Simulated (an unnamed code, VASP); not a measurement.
# AlAs in two plane-wave programs

Wanted: the spread between two codes on one cell, functional and k mesh. The cell is taken from a series of runs on this material, whose earlier steps may have relaxed, scaled, displaced or heated it; both programs get it as it stands.

Program: the unnamed code. Level of theory: plane waves, with VASP 6.6.1 beside it; PBE. Results are calculated unless marked as measured.

### Step 1. Set-up

Symmetry: I-4m2, No. 119, tetragonal system. The conventional cell has a = 4.002 Å, b = 4.002 Å, c = 5.957 Å, α = 90.00°, β = 90.00°, γ = 90.00°. Al has 4 As at 2.49 Å nearest. Nearest to As lie 4 Al at 2.49 Å. Farther neighbours are not listed.

As a file:

```
Al As
1.0
     0.00000    2.82987    2.97858
     2.82987    0.00000    2.97858
     2.82987    2.82987    0.00000
Al As
1 1
Direct
  0.00000 0.00000 0.00000
  0.75000 0.75000 0.75000
```

### Step 2. VASP: zone-centre phonons, PBE

Second derivatives magnify differences that forces hide, and they need a tight electronic threshold.

Lines of VASP's logs that name or quote its potential files are left out.

File INCAR:

```
SYSTEM = AlAs
PREC = Accurate
ENCUT = 500
EDIFF = 1E-08
NELM = 120
ISMEAR = 0
SIGMA = 0.01
LREAL = .FALSE.
ALGO = Normal
GGA = PE
NBANDS = 10
LORBIT = 11
LWAVE = .FALSE.
LCHARG = .FALSE.
ISIF = 2
IBRION = 8
LEPSILON = .TRUE.
LASPH = .TRUE.
GGA_COMPAT = .FALSE.
EFERMI = MIDGAP
KPAR = 2
```

File POSCAR:

```
AlAs
1.0
    0.0000000000      2.8298699496      2.9785800523
    2.8298699496      0.0000000000      2.9785800523
    2.8298699496      2.8298699496      0.0000000000
Al As
1 1
Direct
    0.0000000000      0.0000000000      0.0000000000
    0.7500000000      0.7500000000      0.7500000000
```

File KPOINTS:

```
Automatic mesh
0
Gamma
12 12 12
0 0 0
```

PAW data sets: Al and As (PBE family, release 64).

Command:

```sh
> mpirun -np 2 vasp_std
```

Numbers of over 12 decimals in the logs are rounded to 6 here.

The program printed:

```text
[banner, memory and clock lines left out]
running    2 mpi-ranks, on    1 nodes
 distrk:  each k-point on    1 cores,    2 groups
 distr:  one band on    1 cores,    1 groups

 POSCAR found type information on POSCAR AlAs
 POSCAR found :  2 types and       2 ions
 LDA part: xc-table for (Slater+PW92), standard interpolation
 POSCAR, INCAR and KPOINTS ok, starting setup
 FFT: planning ... GRIDC
 FFT: planning ... GRID_SOFT
 FFT: planning ... GRID
 WAVECAR not read
 entering main loop
       N       E                     dE             d eps       ncg     rms          rms(c)
DAV:   1     0.137083114526E+02    0.13708E+02   -0.29032E+03  3276   0.575E+02
DAV:   2    -0.862643255350E+01   -0.22335E+02   -0.21341E+02  4168   0.880E+01
DAV:   3    -0.957787637103E+01   -0.95144E+00   -0.94966E+00  4052   0.189E+01
DAV:   4    -0.958509548802E+01   -0.72191E-02   -0.72186E-02  3884   0.193E+00
DAV:   5    -0.958521371171E+01   -0.11822E-03   -0.11822E-03  3886   0.240E-01    0.308E+00
DAV:   6    -0.940091928355E+01    0.18429E+00   -0.36655E-01  3478   0.230E+00    0.177E+00
DAV:   7    -0.937197705589E+01    0.28942E-01   -0.16208E-01  3856   0.168E+00    0.667E-01
DAV:   8    -0.937254202848E+01   -0.56497E-03   -0.11333E-02  3506   0.527E-01    0.112E-01
DAV:   9    -0.937265627294E+01   -0.11424E-03   -0.43121E-04  3862   0.125E-01    0.649E-02
DAV:  10    -0.937280395277E+01   -0.14768E-03   -0.22057E-04  3620   0.847E-02    0.945E-03
DAV:  11    -0.937280572453E+01   -0.17718E-05   -0.25436E-05  4048   0.211E-02    0.628E-03
DAV:  12    -0.937280576576E+01   -0.41235E-07   -0.17088E-06  3662   0.743E-03    0.250E-03
DAV:  13    -0.937280594994E+01   -0.18418E-06   -0.49033E-07  3702   0.337E-03    0.133E-03
DAV:  14    -0.937280593518E+01    0.14755E-07   -0.24668E-08  3758   0.822E-04    0.458E-04
DAV:  15    -0.937280594103E+01   -0.58452E-08   -0.35565E-09  1850   0.286E-04
   1 F= -.93728059E+01 E0= -.93728059E+01  d E =0.000000E+00
 Linear response reoptimize wavefunctions to high precision
DAV:   1    -0.937280594435E+01   -0.33207E-08   -0.43860E-10  2440   0.129E-04
DAV:   2    -0.937280594436E+01   -0.13074E-10   -0.46708E-11  1780   0.459E-05
 Linear response G [H, r] |phi>, progress :
  Direction:   1
       N       E                     dE             d eps       ncg     rms
RMM:   1    -0.416008877446E+02   -0.41601E+02    0.59733E+01  8383   0.445E+01
RMM:   2    -0.340844776813E+02    0.75164E+01   -0.35069E+00  5351   0.114E+01
RMM:   3    -0.340970295195E+02   -0.12552E-01   -0.68645E-02  5471   0.161E+00
RMM:   4    -0.340974301997E+02   -0.40068E-03   -0.17070E-03  5807   0.276E-01
RMM:   5    -0.340974410045E+02   -0.10805E-04   -0.79210E-05  5761   0.573E-02
RMM:   6    -0.340974415788E+02   -0.57429E-06   -0.62653E-06  5974   0.134E-02
RMM:   7    -0.340974414779E+02    0.10088E-06   -0.45203E-07  5972   0.332E-03
RMM:   8    -0.340974414518E+02    0.26125E-07    0.83785E-07  6178   0.911E-04
RMM:   9    -0.340974414613E+02   -0.95179E-08   -0.29389E-07  5829   0.303E-04
RMM:  10    -0.340974414479E+02    0.13459E-07   -0.19947E-06  4616   0.147E-04
RMM:  11    -0.340974414595E+02   -0.11627E-07   -0.45086E-06  3446   0.113E-04
RMM:  12    -0.340974414635E+02   -0.40283E-08   -0.59869E-07  2813   0.110E-04
RMM:  13    -0.340974414624E+02    0.11116E-08    0.13051E-06  2266   0.110E-04
RMM:  14    -0.340974414623E+02    0.11207E-09    0.97751E-07  1999   0.109E-04
 Linear response G [H, r] |phi>, progress :
  Direction:   2
       N       E                     dE             d eps       ncg     rms
RMM:   1    -0.354585375983E+02   -0.35459E+02    0.89860E+01  8252   0.428E+01
RMM:   2    -0.303064638888E+02    0.51521E+01   -0.28813E+00  5347   0.104E+01
RMM:   3    -0.303212817097E+02   -0.14818E-01   -0.60306E-02  5482   0.149E+00
RMM:   4    -0.303216362731E+02   -0.35456E-03   -0.14710E-03  5797   0.257E-01
RMM:   5    -0.303216532873E+02   -0.17014E-04   -0.69127E-05  5774   0.536E-02
RMM:   6    -0.303216540578E+02   -0.77046E-06   -0.44523E-06  5998   0.126E-02
RMM:   7    -0.303216540940E+02   -0.36260E-07   -0.18556E-08  5993   0.314E-03
RMM:   8    -0.303216540849E+02    0.91875E-08    0.19607E-06  6187   0.874E-04
RMM:   9    -0.303216540882E+02   -0.33231E-08    0.22261E-06  5779   0.289E-04
RMM:  10    -0.303216540960E+02   -0.78312E-08    0.20732E-06  4467   0.144E-04
RMM:  11    -0.303216540890E+02    0.70060E-08    0.32307E-06  3364   0.112E-04
RMM:  12    -0.303216540867E+02    0.22614E-08   -0.55645E-07  2809   0.109E-04
RMM:  13    -0.303216540883E+02   -0.15133E-08    0.88371E-07  2213   0.108E-04
RMM:  14    -0.303216540888E+02   -0.56259E-09   -0.44932E-07  1963   0.108E-04
 Linear response G [H, r] |phi>, progress :
  Direction:   3
       N       E                     dE             d eps       ncg     rms
RMM:   1    -0.386354527890E+02   -0.38635E+02    0.67193E+01  8191   0.431E+01
RMM:   2    -0.321846981445E+02    0.64508E+01   -0.31775E+00  5338   0.107E+01
[...]
RMM:   2    -0.126475006617E+01   -0.29415E-01   -0.13390E-02  5322   0.596E-01
RMM:   3    -0.126486151445E+01   -0.11145E-03   -0.19834E-04  5337   0.775E-02
RMM:   4    -0.126486364329E+01   -0.21288E-05   -0.74519E-06  5526   0.146E-02
RMM:   5    -0.126486372466E+01   -0.81375E-07   -0.35636E-07  5488   0.331E-03
[...]
Linear response to external field, progress :
  Direction:   3
       N       E                     dE             d eps       ncg     rms          rms(c)
RMM:   1    -0.123534038639E+01   -0.12353E+01   -0.53669E+00 12773   0.333E+00
RMM:   2    -0.126475000820E+01   -0.29410E-01   -0.13393E-02  9176   0.596E-01    0.155E+00
RMM:   3    -0.121895264311E+01    0.45797E-01   -0.40715E-02  9090   0.905E-01    0.874E-01
RMM:   4    -0.128032580597E+01   -0.61373E-01   -0.44157E-02  9128   0.101E+00    0.177E-01
RMM:   5    -0.130638566420E+01   -0.26060E-01   -0.16595E-03  9142   0.254E-01    0.273E-02
RMM:   6    -0.130725273546E+01   -0.86707E-03   -0.67037E-05  9598   0.410E-02    0.173E-02
RMM:   7    -0.130860300675E+01   -0.13503E-02   -0.31155E-05  9074   0.320E-02    0.198E-03
RMM:   8    -0.130864304685E+01   -0.40040E-04   -0.17465E-06  9854   0.436E-03    0.655E-04
RMM:   9    -0.130863807755E+01    0.49693E-05   -0.18319E-07  9450   0.206E-03    0.147E-04
RMM:  10    -0.130864320352E+01   -0.51260E-05   -0.19263E-08  9935   0.431E-04    0.890E-05
RMM:  11    -0.130863954198E+01    0.36615E-05    0.91609E-09  8900   0.138E-04    0.118E-05
RMM:  12    -0.130864027391E+01   -0.73194E-06   -0.41966E-08  5684   0.376E-05    0.737E-06
 change of polarisation eV/A/(eV/A) component  3 :     0.837     0.174     2.361
 dielectric tensor                  component  3 :     3.175     0.659     9.956
 Linear response DOF=           4
 Linear response progress:
  Degree of freedom:   1/  4
       N       E                     dE             d eps       ncg     rms          rms(c)
RMM:   1    -0.700541791131E-02   -0.70054E-02    0.57518E-04 23588   0.533E-01
RMM:   2    -0.584356205546E-02    0.11619E-02   -0.52153E-04 14712   0.141E-01    0.443E-02
RMM:   3    -0.576326841356E-02    0.80294E-04   -0.20478E-05 15679   0.313E-02    0.282E-02
RMM:   4    -0.568140836608E-02    0.81860E-04   -0.17544E-05 14950   0.313E-02    0.192E-03
RMM:   5    -0.567260428723E-02    0.88041E-05   -0.52939E-07 16191   0.363E-03    0.106E-03
RMM:   6    -0.566699514488E-02    0.56091E-05   -0.11708E-07 15703   0.170E-03    0.347E-04
RMM:   7    -0.566647489947E-02    0.52025E-06   -0.17633E-08 16166   0.513E-04    0.113E-04
RMM:   8    -0.566647425883E-02    0.64064E-09   -0.49019E-09 16161   0.187E-04    0.170E-05
 first order change of Fermi-energy  -0.10146E-04
 force on displaced ion       1 direction 1 :  -8.352   0.000   0.000
 Born effective charge ion    1 direction 1 :   2.083   0.000   0.000
 Linear response progress:
  Degree of freedom:   2/  4
       N       E                     dE             d eps       ncg     rms          rms(c)
RMM:   1    -0.709661206831E-02   -0.70966E-02    0.31169E-03 13416   0.549E-01
RMM:   2    -0.604283685760E-02    0.10538E-02   -0.50504E-04  8740   0.139E-01    0.455E-02
RMM:   3    -0.598211554348E-02    0.60721E-04   -0.18535E-05  9169   0.313E-02    0.287E-02
RMM:   4    -0.593108095288E-02    0.51035E-04   -0.15885E-05  8797   0.295E-02    0.238E-03
RMM:   5    -0.592032549168E-02    0.10755E-04   -0.48497E-07  9432   0.425E-03    0.978E-04
RMM:   6    -0.591515334366E-02    0.51721E-05   -0.84732E-08  9242   0.163E-03    0.382E-04
RMM:   7    -0.591444577835E-02    0.70757E-06   -0.75412E-09  9375   0.556E-04    0.106E-04
RMM:   8    -0.591430151037E-02    0.14427E-06   -0.46086E-10  9532   0.151E-04    0.378E-05
RMM:   9    -0.591430213876E-02   -0.62839E-09   -0.45740E-10  9485   0.569E-05    0.593E-06
 first order change of Fermi-energy   0.13248E+01
 force on displaced ion       1 direction 3 :   0.000   0.000  -8.517
 Born effective charge ion    1 direction 3 :   0.000   0.000   2.327
 Linear response progress:
  Degree of freedom:   3/  4
       N       E                     dE             d eps       ncg     rms          rms(c)
RMM:   1    -0.446105631569E-01   -0.44611E-01    0.85719E-02 22138   0.116E+00
RMM:   2    -0.446776639792E-01   -0.67101E-04   -0.84139E-04 15225   0.193E-01    0.808E-02
RMM:   3    -0.448606473102E-01   -0.18298E-03   -0.50632E-05 15787   0.391E-02    0.472E-02
RMM:   4    -0.452824255389E-01   -0.42178E-03   -0.44367E-05 15535   0.367E-02    0.573E-03
RMM:   5    -0.452781714066E-01    0.42541E-05   -0.13672E-06 16240   0.699E-03    0.208E-03
RMM:   6    -0.452710386613E-01    0.71327E-05   -0.29008E-08 16747   0.104E-03    0.118E-03
RMM:   7    -0.452675964567E-01    0.34422E-05   -0.19842E-08 15973   0.906E-04    0.697E-05
RMM:   8    -0.452677598755E-01   -0.16342E-06    0.47152E-10 16815   0.173E-04    0.625E-05
RMM:   9    -0.452679421984E-01   -0.18232E-06    0.12390E-09 16457   0.735E-05    0.970E-06
RMM:  10    -0.452679789553E-01   -0.36757E-07    0.16503E-09 17512   0.141E-05    0.480E-06
RMM:  11    -0.452679886265E-01   -0.96712E-08    0.13941E-09 16748   0.671E-06    0.556E-07
 first order change of Fermi-energy   0.49110E-04
 force on displaced ion       2 direction 1 :  -8.348   0.000   0.000
 Born effective charge ion    2 direction 1 :  -2.091   0.000   0.000
 Linear response progress:
  Degree of freedom:   4/  4
       N       E                     dE             d eps       ncg     rms          rms(c)
RMM:   1    -0.448613094194E-01   -0.44861E-01    0.90781E-02 12756   0.117E+00
RMM:   2    -0.449834811463E-01   -0.12217E-03   -0.86795E-04  9015   0.195E-01    0.857E-02
RMM:   3    -0.451859807240E-01   -0.20250E-03   -0.64825E-05  9197   0.423E-02    0.495E-02
RMM:   4    -0.456420004942E-01   -0.45602E-03   -0.57609E-05  8997   0.397E-02    0.640E-03
RMM:   5    -0.456382192711E-01    0.37812E-05   -0.18725E-06  9461   0.826E-03    0.228E-03
RMM:   6    -0.456309273502E-01    0.72919E-05   -0.32984E-08  9743   0.116E-03    0.132E-03
RMM:   7    -0.456274919826E-01    0.34354E-05   -0.19141E-08  9334   0.903E-04    0.927E-05
RMM:   8    -0.456276711569E-01   -0.17917E-06   -0.90973E-10  9766   0.177E-04    0.550E-05
RMM:   9    -0.456278263163E-01   -0.15516E-06   -0.90799E-11  9564   0.818E-05    0.940E-06
RMM:  10    -0.456278407273E-01   -0.14411E-07    0.21040E-10 10234   0.135E-05    0.588E-06
RMM:  11    -0.456278554220E-01   -0.14695E-07    0.42834E-10  9719   0.765E-06    0.149E-06
RMM:  12    -0.456278594477E-01   -0.40257E-08   -0.10749E-10  8897   0.429E-06    0.565E-07
 first order change of Fermi-energy  -0.13242E+01
 force on displaced ion       2 direction 3 :   0.000   0.000  -8.515
 Born effective charge ion    2 direction 3 :   0.000   0.000  -2.333
 Born effective charges drift removed
 Linear response finished
```

Hardware: 2 MPI ranks of Intel Xeon Platinum 8559C (Emerald Rapids), shared host.

Parts of OUTCAR (step 2):

```text
ion  position               nearest neighbor table
   1  0.000  0.000  0.000-   2 2.49   2 2.49   2 2.49   2 2.49
   2  0.750  0.750  0.750-   1 2.49   1 2.49   1 2.49   1 2.49

  LATTYP: Found a body centered tetragonal cell.
 ALAT       =     4.0020404625
 C/A-ratio  =     1.4885307034

 Subroutine GETGRP returns: Found  8 space group operations
 (whereof  8 operations were pure point group operations)

The static configuration has the point symmetry D_2d.

 Found    163 irreducible k-points:

   k-points           NKPTS =    163   k-points in BZ     NKDIM =    163   number of bands    NBANDS=     10

   dimension x,y,z NGX =    30 NGY =   30 NGZ =   30
   dimension x,y,z NGXF=    60 NGYF=   60 NGZF=   60

   ENCUT  =  500.0 eV  36.75 Ry    6.06 a.u.   7.49  7.49  7.30*2*pi/ulx,y,z

   NELECT =       8.0000    total number of electrons

 k-points in reciprocal lattice and weights: Automatic mesh
   0.00000000  0.00000000  0.00000000       0.001
   0.08333333  0.00000000  0.00000000       0.005
   0.16666667  0.00000000  0.00000000       0.005
   0.25000000  0.00000000  0.00000000       0.005
   0.33333333  0.00000000  0.00000000       0.005
   0.41666667  0.00000000  0.00000000       0.005
   0.50000000  0.00000000  0.00000000       0.002
   0.08333333  0.08333333  0.00000000       0.001
   0.16666667  0.08333333  0.00000000       0.005
[...]
-0.33333333  0.16666667  0.50000000       0.002
  -0.25000000  0.25000000  0.50000000       0.001

 average (electrostatic) potential at core
       1 -76.6880       2 -50.0118

  Total        0.0442829      0.0442829     -0.8819190      0.0000000     -0.0000000      0.0000000
  in kB        1.4872180      1.4872180    -29.6187734      0.0000000     -0.0000000      0.0000000
  external PRESSURE =      -8.8814458 kB  Pullay stress =       0.0000000 kB

  energy-cutoff  :      500.00
  volume of cell :       47.71
      direct lattice vectors                 reciprocal lattice vectors
     0.000000000  2.829869950  2.978580052    -0.176686565  0.176686565  0.167865221
     2.829869950  0.000000000  2.978580052     0.176686565 -0.176686565  0.167865221
     2.829869950  2.829869950  0.000000000     0.176686565  0.176686565 -0.167865221

 POSITION                                       TOTAL-FORCE (eV/Angst)
 -----------------------------------------------------------------------------------
      0.00000      0.00000      0.00000         0.000000      0.000000     -0.000000
      4.24480      4.24480      4.46787        -0.000000     -0.000000      0.000000
 -----------------------------------------------------------------------------------
    total drift:                               -0.000000     -0.000000      0.000000

 MACROSCOPIC STATIC DIELECTRIC TENSOR (including local field effects in DFT)
 ------------------------------------------------------
           9.692734     0.000000     0.000000
           0.000000     9.692734     0.000000
           0.000000     0.000000     9.955637
 ------------------------------------------------------

 PIEZOELECTRIC TENSOR (including local field effects)  for field in x, y, z        (C/m^2)
          XX          YY          ZZ          XY          YZ          ZX
  --------------------------------------------------------------------------------
  x     0.00000     0.00000     0.00000     0.00000     0.68845     0.00000
  y    -0.00000     0.00000    -0.00000     0.00000     0.00000     0.68845
  z     0.00000     0.00000     0.00000     0.65166     0.00000     0.00000

 BORN EFFECTIVE CHARGES (including local field effects) (in |e|, cummulative output)
 ---------------------------------------------------------------------------------
 ion    1
    1     2.08763     0.00000     0.00000
    2     0.00000     2.08763     0.00000
    3     0.00000     0.00000     2.33020
 ion    2
    1    -2.08763    -0.00000     0.00000
    2     0.00000    -2.08763     0.00000
    3     0.00000     0.00000    -2.33020

 Eigenvectors and eigenvalues of the dynamical matrix
 ----------------------------------------------------

   1 f  =   10.243150 THz    64.359612 2PiTHz  341.674719 cm-1    42.362247 meV
             X         Y         Z           dx          dy          dz
      0.000000  0.000000  0.000000    -0.000000   -0.000000   -0.857481
      4.244805  4.244805  4.467870    -0.000000    0.000000    0.514516

   2 f  =   10.143527 THz    63.733661 2PiTHz  338.351645 cm-1    41.950239 meV
             X         Y         Z           dx          dy          dz
      0.000000  0.000000  0.000000    -0.000000    0.857511   -0.000000
      4.244805  4.244805  4.467870     0.000000   -0.514465    0.000000

   3 f  =   10.143527 THz    63.733661 2PiTHz  338.351645 cm-1    41.950239 meV
             X         Y         Z           dx          dy          dz
      0.000000  0.000000  0.000000     0.857511    0.000000    0.000000
      4.244805  4.244805  4.467870    -0.514465   -0.000000    0.000000

   4 f/i=    0.000522 THz     0.003279 2PiTHz    0.017409 cm-1     0.002158 meV
             X         Y         Z           dx          dy          dz
      0.000000  0.000000  0.000000    -0.000000   -0.000000    0.514516
      4.244805  4.244805  4.467870    -0.000000   -0.000000    0.857481

   5 f/i=    0.001113 THz     0.006992 2PiTHz    0.037120 cm-1     0.004602 meV
             X         Y         Z           dx          dy          dz
      0.000000  0.000000  0.000000    -0.444503   -0.259020   -0.000000
      4.244805  4.244805  4.467870    -0.740898   -0.431735   -0.000000

   6 f/i=    0.001113 THz     0.006992 2PiTHz    0.037120 cm-1     0.004602 meV
             X         Y         Z           dx          dy          dz
      0.000000  0.000000  0.000000    -0.259020    0.444503    0.000000
      4.244805  4.244805  4.467870    -0.431735    0.740898    0.000000

 MACROSCOPIC STATIC DIELECTRIC TENSOR IONIC CONTRIBUTION
 ------------------------------------------------------
           1.979677     0.000000     0.000000
           0.000000     1.979677     0.000000
           0.000000     0.000000     2.418556
 ------------------------------------------------------

 ELASTIC MODULI CONTR FROM IONIC RELAXATION (kBar)
 Direction    XX          YY          ZZ          XY          YZ          ZX
 --------------------------------------------------------------------------------
 XX           0.0000      0.0000      0.0000      0.0000      0.0000      0.0000
 YY           0.0000      0.0000      0.0000      0.0000      0.0000      0.0000
 ZZ           0.0000      0.0000      0.0000      0.0000      0.0000      0.0000
 XY           0.0000      0.0000      0.0000   -154.5869      0.0000      0.0000
 YZ           0.0000      0.0000      0.0000      0.0000   -170.6492     -0.0000
 ZX           0.0000      0.0000      0.0000      0.0000     -0.0000   -159.5979
 --------------------------------------------------------------------------------

 PIEZOELECTRIC TENSOR IONIC CONTR  for field in x, y, z        (C/m^2)
          XX          YY          ZZ          XY          YZ          ZX
  --------------------------------------------------------------------------------
  x     0.00000     0.00000     0.00000     0.00000    -0.54692    -0.00000
  y     0.00000     0.00000     0.00000     0.00000    -0.00000    -0.52891
  z     0.00000     0.00000     0.00000    -0.57536     0.00000     0.00000
```

(Part 1 of 2 ends here.)

[Lines on the potential files, build, host, timing and source positions are cut from VASP's logs without a mark.]

[Logs are printed without paths, hosts, clocks, repeated set-up lines and the standing remarks that a program may print on its own settings, such as how far it seeks lower states.]

[Hosts, paths, dates, database ids (printed as entryN), source tags and the programs' standing remarks are cut or masked in the printed files.]

[VASP runs that did not converge can be left out without a line of their own.]
